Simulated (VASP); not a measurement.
# LaAgSO (P4/nmm) in VASP: notebook

The runs below take LaAgSO through single point, with r2SCAN.

All numbers are computed with VASP 6.6.1; they aren't measurements. Logs are shortened: lines on timing, memory, paths and dates and some standing lists are left out, and cuts for length are marked.

### Step 1. The cell of the first run

It takes space group P4/nmm (No. 129, tetragonal). The conventional cell has a = 4.067 Å, b = 4.067 Å, c = 9.063 Å, α = 90.00°, β = 90.00°, γ = 90.00°. Within 3.1 Å of La (site symmetry 4mm) lie 4 O at 2.38 Å. Within 3.5 Å of Ag (site symmetry -4m2) lie 4 S at 2.69 Å and 4 Ag at 2.88 Å. Within 3.5 Å of S (site symmetry 4mm) lie 4 Ag at 2.69 Å and 4 La at 3.26 Å and 4 O at 3.44 Å. O (site symmetry -4m2) has 4 La at 2.38 Å and 4 O at 2.88 Å within 3.1 Å.

### Step 2. Single point, r2SCAN

POSCAR

```
LaAgSO
1.0
    4.0670000000      0.0000000000      0.0000000000
    0.0000000000      4.0670000000      0.0000000000
    0.0000000000      0.0000000000      9.0630000000
La Ag S O
2 2 2 2
Direct
    0.5000000000      0.0000000000      0.1361200000
    0.0000000000      0.5000000000      0.8638800000
    0.0000000000      0.0000000000      0.5000000000
    0.5000000000      0.5000000000      0.5000000000
    0.5000000000      0.0000000000      0.6943200000
    0.0000000000      0.5000000000      0.3056800000
    0.0000000000      0.0000000000      0.0000000000
    0.5000000000      0.5000000000      0.0000000000
```

INCAR.step1

```
SYSTEM = LaAgSO
PREC = Accurate
ENCUT = 520
ISMEAR = 0
SIGMA = 0.01
LREAL = .FALSE.
LASPH = .TRUE.
NELM = 60
NBANDS = 44
GGA = PE
ALGO = Normal
EDIFF = 1E-4
LWAVE = .TRUE.
LCHARG = .FALSE.
```

INCAR.step2

```
SYSTEM = LaAgSO
PREC = Accurate
ENCUT = 520
EDIFF = 1E-6
ISMEAR = 0
SIGMA = 0.01
LREAL = .FALSE.
LASPH = .TRUE.
NELM = 60
ALGO = Normal
ISIF = 2
LWAVE = .FALSE.
LCHARG = .FALSE.
METAGGA = R2SCAN
LMIXTAU = .TRUE.
NBANDS = 44
ISTART = 1
```

KPOINTS

```
regular mesh
0
G
  6 6 2
  0 0 0
```

Potentials or basis: VASP PAW PBE potentials, release 64 (La, Ag, S, O).

Run with:

```sh
$ cat potpaw_PBE.64/La/POTCAR potpaw_PBE.64/Ag/POTCAR potpaw_PBE.64/S/POTCAR potpaw_PBE.64/O/POTCAR > POTCAR
$ cp INCAR.step1 INCAR
$ mpirun -np 1 vasp_std > vasp.out
$ cp INCAR.step2 INCAR
$ mpirun -np 1 vasp_std > vasp.out
```

OUTCAR:

```text
SYSTEM = LaAgSO
   PREC = Accurate
   ENCUT = 520
   EDIFF = 1E-6
   ISMEAR = 0
   LREAL = .FALSE.
   LASPH = .TRUE.
   NELM = 60
   ISIF = 2
   METAGGA = R2SCAN
   ISTART = 1

 ion  position               nearest neighbor table
   1  0.500  0.000  0.136-   7 2.38   8 2.38   8 2.38   7 2.38
   2  0.000  0.500  0.864-   7 2.38   8 2.38   7 2.38   8 2.38
   3  0.000  0.000  0.500-   5 2.69   6 2.69   6 2.69   5 2.69   4 2.88   4 2.88   4 2.88   4 2.88

   4  0.500  0.500  0.500-   5 2.69   6 2.69   5 2.69   6 2.69   3 2.88   3 2.88   3 2.88   3 2.88

   5  0.500  0.000  0.694-   3 2.69   4 2.69   4 2.69   3 2.69
   6  0.000  0.500  0.306-   3 2.69   4 2.69   3 2.69   4 2.69
   7  0.000  0.000  0.000-   1 2.38   2 2.38   2 2.38   1 2.38
   8  0.500  0.500  0.000-   1 2.38   2 2.38   1 2.38   2 2.38

  LATTYP: Found a simple tetragonal cell.
 ALAT       =     4.0670000000
 C/A-ratio  =     2.2284238997

  Lattice vectors:

 A1 = (   4.0670000000,   0.0000000000,   0.0000000000)
 A2 = (   0.0000000000,   4.0670000000,   0.0000000000)
 A3 = (   0.0000000000,   0.0000000000,   9.0630000000)

Analysis of symmetry for initial positions (statically):
=====================================================================
 Subroutine PRICEL returns:
 Original cell was already a primitive cell.

 Routine SETGRP: Setting up the symmetry group for a
 simple tetragonal supercell.

 Subroutine GETGRP returns: Found 16 space group operations
 (whereof  8 operations were pure point group operations)
 out of a pool of 16 trial point group operations.

The static configuration has the point symmetry D_2d.
 The point group associated with its full space group is D_4h.

Analysis of symmetry for dynamics (positions and initial velocities):
=====================================================================
 Subroutine PRICEL returns:
 Original cell was already a primitive cell.

 Routine SETGRP: Setting up the symmetry group for a
 simple tetragonal supercell.

 Subroutine GETGRP returns: Found 16 space group operations
 (whereof  8 operations were pure point group operations)
 out of a pool of 16 trial point group operations.

The dynamic configuration has the point symmetry D_2d.
 The point group associated with its full space group is D_4h.

 Subroutine INISYM returns: Found 16 space group operations
 (whereof  8 operations are pure point group operations),
 and found     1 'primitive' translations

----------------------------------------------------------------------------------------

                                     Primitive cell

  volume of cell :     149.9065

  direct lattice vectors                    reciprocal lattice vectors
     4.067000000  0.000000000  0.000000000     0.245881485  0.000000000  0.000000000
     0.000000000  4.067000000  0.000000000     0.000000000  0.245881485  0.000000000
     0.000000000  0.000000000  9.063000000     0.000000000  0.000000000  0.110338740

  length of vectors
     4.067000000  4.067000000  9.063000000     0.245881485  0.245881485  0.110338740

  position of ions in fractional coordinates (direct lattice)
     0.500000000  0.000000000  0.136120000
     0.000000000  0.500000000  0.863880000
     0.000000000  0.000000000  0.500000000
     0.500000000  0.500000000  0.500000000
     0.500000000  0.000000000  0.694320000
     0.000000000  0.500000000  0.305680000
     0.000000000  0.000000000  0.000000000
     0.500000000  0.500000000  0.000000000

  ion indices of the primitive-cell ions
   primitive index   ion index
                 1           1
                 2           2
                 3           3
                 4           4
                 5           5
                 6           6
                 7           7
                 8           8

----------------------------------------------------------------------------------------

 KPOINTS: regular mesh

Automatic generation of k-mesh.
 Grid dimensions read from file:
 generate k-points for:    6    6    2

 Generating k-lattice:

  Cartesian coordinates                     Fractional coordinates (reciprocal lattice)
     0.040980248  0.000000000  0.000000000     0.166666667  0.000000000  0.000000000
     0.000000000  0.040980248  0.000000000     0.000000000  0.166666667  0.000000000
     0.000000000  0.000000000  0.055169370     0.000000000  0.000000000  0.500000000

  Length of vectors
     0.040980248  0.040980248  0.055169370

  Shift w.r.t. Gamma in fractional coordinates (k-lattice)
     0.000000000  0.000000000  0.000000000

 Subroutine IBZKPT returns following result:
 ===========================================

 Found     20 irreducible k-points:

 Following reciprocal coordinates:
            Coordinates               Weight
  0.000000  0.000000  0.000000      1.000000
  0.166667  0.000000  0.000000      4.000000
  0.333333  0.000000  0.000000      4.000000
  0.500000  0.000000  0.000000      2.000000
  0.166667  0.166667  0.000000      4.000000
  0.333333  0.166667  0.000000      8.000000
[... 12 lines left out ...]
  0.500000  0.333333  0.500000      4.000000
  0.500000  0.500000  0.500000      1.000000
   k-points           NKPTS =     20   k-points in BZ     NKDIM =     20   number of bands    NBANDS=     44
   number of dos      NEDOS =    301   number of ions     NIONS =      8
   total plane-waves  NPLWV =  63000
   dimension x,y,z NGX =    30 NGY =   30 NGZ =   70
   dimension x,y,z NGXF=    60 NGYF=   60 NGZF=  140
   ions per type =               2   2   2   2
   NGX,Y,Z   is equivalent  to a cutoff of  12.26, 12.26, 12.84 a.u.
   NGXF,Y,Z  is equivalent  to a cutoff of  24.53, 24.53, 25.68 a.u.
 SYSTEM =  LaAgSO
   PREC   = accura    normal or accurate (medium, high low for compatibility)
   ISTART =      1    job   : 0-new  1-cont  2-samecut
   ICHARG =      0    charge: 1-file 2-atom 10-const
   ISPIN  =      1    spin polarized calculation?
   LNONCOLLINEAR =      F non collinear calculations
   LSORBIT =      F    spin-orbit coupling
   LASPH  =      T    aspherical Exc in radial PAW
   ENCUT  =  520.0 eV  38.22 Ry    6.18 a.u.   7.56  7.56 16.85*2*pi/ulx,y,z
   NELM   =     60;   NELMIN=  2; NELMDL=  0     # of ELM steps
   EDIFF  = 0.1E-05   stopping-criterion for ELM
   LREAL  =      F    real-space projection
   EDIFFG = 0.1E-04   stopping-criterion for IOM
   NSW    =      0    number of steps for IOM
   IBRION =     -1    ionic relax: 0-MD 1-quasi-New 2-CG
   NFREE  =      0    steps in history (QN), initial steepest desc. (CG)
   ISIF   =      2    stress and relaxation
   ISYM   =      2    0-nonsym 1-usesym 2-fastsym
   POTIM  = 0.5000    time-step for ionic-motion
   TEBEG  =    0.0;   TEEND  =   0.0 temperature during run
   PSTRESS=    0.0 pullay stress
   NELECT =      68.0000    total number of electrons
   NUPDOWN=      -1.0000    fix difference up-down
   EMIN   =  10.00;   EMAX   =-10.00  energy-range for DOS
   EFERMI =   0.00;   METHOD = LEGACY
   ISMEAR =     0;   SIGMA  =   0.01  broadening in eV -4-tet -1-fermi 0-gaus
   EFERMI_NEDOS =   21; number of points for ismear=-14 and -15
   IALGO  =     38    algorithm
   IMIX   =      4    mixing-type and parameters
     AMIX     =   0.40;   BMIX     =  1.00
     AMIX_MAG =   1.60;   BMIX_MAG =  1.00
  volume/ion in A,a.u.               =      18.74       126.45
  Fermi-wavevector in a.u.,A,eV,Ry     =   1.257876  2.377040 21.527832  1.582251
  Thomas-Fermi vector in A             =   2.391513
   LORBIT       =      0    0 simple, 1 ext, 2 COOP (PROOUT), +10 PAW based schemes
   METAGGA = R2SCAN    functional components
   LHFCALC =     F    Hartree Fock is set to
   AEXX    =    0.0000 exact exchange contribution
   IVDW    =     0    specifies the selected vdW correction
   LEPSILON=     F    determine dielectric tensor
   LRPA    =     F    only Hartree local field effects (RPA)
 non-spin polarized calculation
 Gauss-broadening in eV      SIGMA  =   0.01
  energy-cutoff  :      520.00
  volume of cell :      149.91
 maximum number of plane-waves:      4064
   NGX = 15   NGY = 15   NGZ = 33

 number of electron      67.9999993 magnetization

 Free energy of the ion-electron system (eV)
  ---------------------------------------------------
  ext. energy  EPLUGINS =         0.00000000
  ---------------------------------------------------
  free energy    TOTEN  =      -148.12443317 eV

  energy without entropy =     -148.12443317  energy(sigma->0) =     -148.12443317

 E-fermi :   6.5888     XC(G=0): -11.1816

 val. band max:        6.5239012570   @ k =   0.0000   0.0000   0.0000
 cond. band min:       8.2999187854   @ k =   0.0000   0.0000   0.0000
 fundamental gap:      1.7760175284
 Fermi energy:         6.5888336305

 k-point     1 :       0.0000    0.0000    0.0000
  band No.  band energies     occupation
      1     -25.6207      2.00000
      2     -25.4040      2.00000
      3     -12.6227      2.00000
      4     -11.3760      2.00000
      5      -8.9935      2.00000
      6      -8.9935      2.00000
[... 36 lines left out ...]
     43      10.9878      0.00000
     44      10.9957      0.00000

 k-point     2 :       0.1667    0.0000    0.0000
  band No.  band energies     occupation
      1     -25.5944      2.00000
      2     -25.4059      2.00000
      3     -12.6609      2.00000
      4     -11.7162      2.00000
      5      -8.9512      2.00000
      6      -8.8724      2.00000
[... 36 lines left out ...]
     43      10.9482      0.00000
     44      11.0114      0.00000

 k-point     3 :       0.3333    0.0000    0.0000
  band No.  band energies     occupation
      1     -25.5303      2.00000
      2     -25.4206      2.00000
      3     -12.7189      2.00000
      4     -12.2810      2.00000
      5      -8.8803      2.00000
      6      -8.8432      2.00000
[... 788 lines left out ...]
     43      11.0904      0.00000
     44      11.0905      0.00000

 k-point    20 :       0.5000    0.5000    0.5000
  band No.  band energies     occupation
      1     -25.4130      2.00000
      2     -25.4130      2.00000
      3     -12.9833      2.00000
      4     -12.9833      2.00000
      5      -9.0024      2.00000
      6      -9.0024      2.00000
[... 36 lines left out ...]
     43      11.0784      0.00000
     44      11.0784      0.00000

------------------------ aborting loop because EDIFF is reached ----------------------------------------

  FORCE on cell =-STRESS in cart. coord.  units (eV):
  Direction    XX          YY          ZZ          XY          YZ          ZX
  --------------------------------------------------------------------------------------
  -------------------------------------------------------------------------------------
  Total       -0.1876876     -0.1876876     -0.0802549      0.0000000      0.0000000      0.0000000
  in kB       -2.0059767     -2.0059767     -0.8577518      0.0000000      0.0000000      0.0000000
  external PRESSURE =      -1.6232351 kB  Pullay stress =       0.0000000 kB

 VOLUME and BASIS-vectors are now :
 -----------------------------------------------------------------------------
  energy-cutoff  :      520.00
  volume of cell :      149.91
      direct lattice vectors                 reciprocal lattice vectors
     4.067000000  0.000000000  0.000000000     0.245881485  0.000000000  0.000000000
     0.000000000  4.067000000  0.000000000     0.000000000  0.245881485  0.000000000
     0.000000000  0.000000000  9.063000000     0.000000000  0.000000000  0.110338740

 POSITION                                       TOTAL-FORCE (eV/Angst)
 -----------------------------------------------------------------------------------
      2.03350      0.00000      1.23366         0.000000     -0.000000     -0.140200
      0.00000      2.03350      7.82934         0.000000     -0.000000      0.140200
      0.00000      0.00000      4.53150         0.000000      0.000000      0.000000
      2.03350      2.03350      4.53150        -0.000000     -0.000000      0.000000
      2.03350      0.00000      6.29262         0.000000     -0.000000     -0.164505
      0.00000      2.03350      2.77038         0.000000      0.000000      0.164505
      0.00000      0.00000      0.00000         0.000000     -0.000000      0.000000
      2.03350      2.03350      0.00000         0.000000      0.000000      0.000000
 -----------------------------------------------------------------------------------
    total drift:                                0.000000      0.000000      0.000000

  FREE ENERGIE OF THE ION-ELECTRON SYSTEM (eV)
  ---------------------------------------------------
  free  energy   TOTEN  =      -148.1244331677 eV

  energy  without entropy=     -148.1244331677  energy(sigma->0) =     -148.12443317
```

It took 11 min on 1 thread of Intel Xeon 6975P-C (Granite Rapids), shared host; peak memory 0.35 GiB.

What came out:

* Free energy: -148.1244 eV
* Pressure: -0.2 GPa
* Largest force: 0.165 eV/Å
* Band gap on the k mesh: 1.78 eV

Forces on the atoms (eV/Å):
```
La   0.000  0.000 -0.140
La   0.000  0.000  0.140
Ag   0.000  0.000  0.000
Ag   0.000  0.000  0.000
S    0.000  0.000 -0.165
S    0.000  0.000  0.165
O    0.000  0.000  0.000
O    0.000  0.000  0.000
```

Stress tensor (GPa, compression positive):
```
-0.20  0.00  0.00
 0.00 -0.20  0.00
 0.00  0.00 -0.09
```

Caveat: the PAW data sets were made with another functional, which shifts forces and pressure a little; spin-orbit coupling is left out, which moves the levels of the heavy elements. r2SCAN opens gaps a little over a GGA but as a rule still falls short of measured ones.

(Part 1 of 2 ends here.)
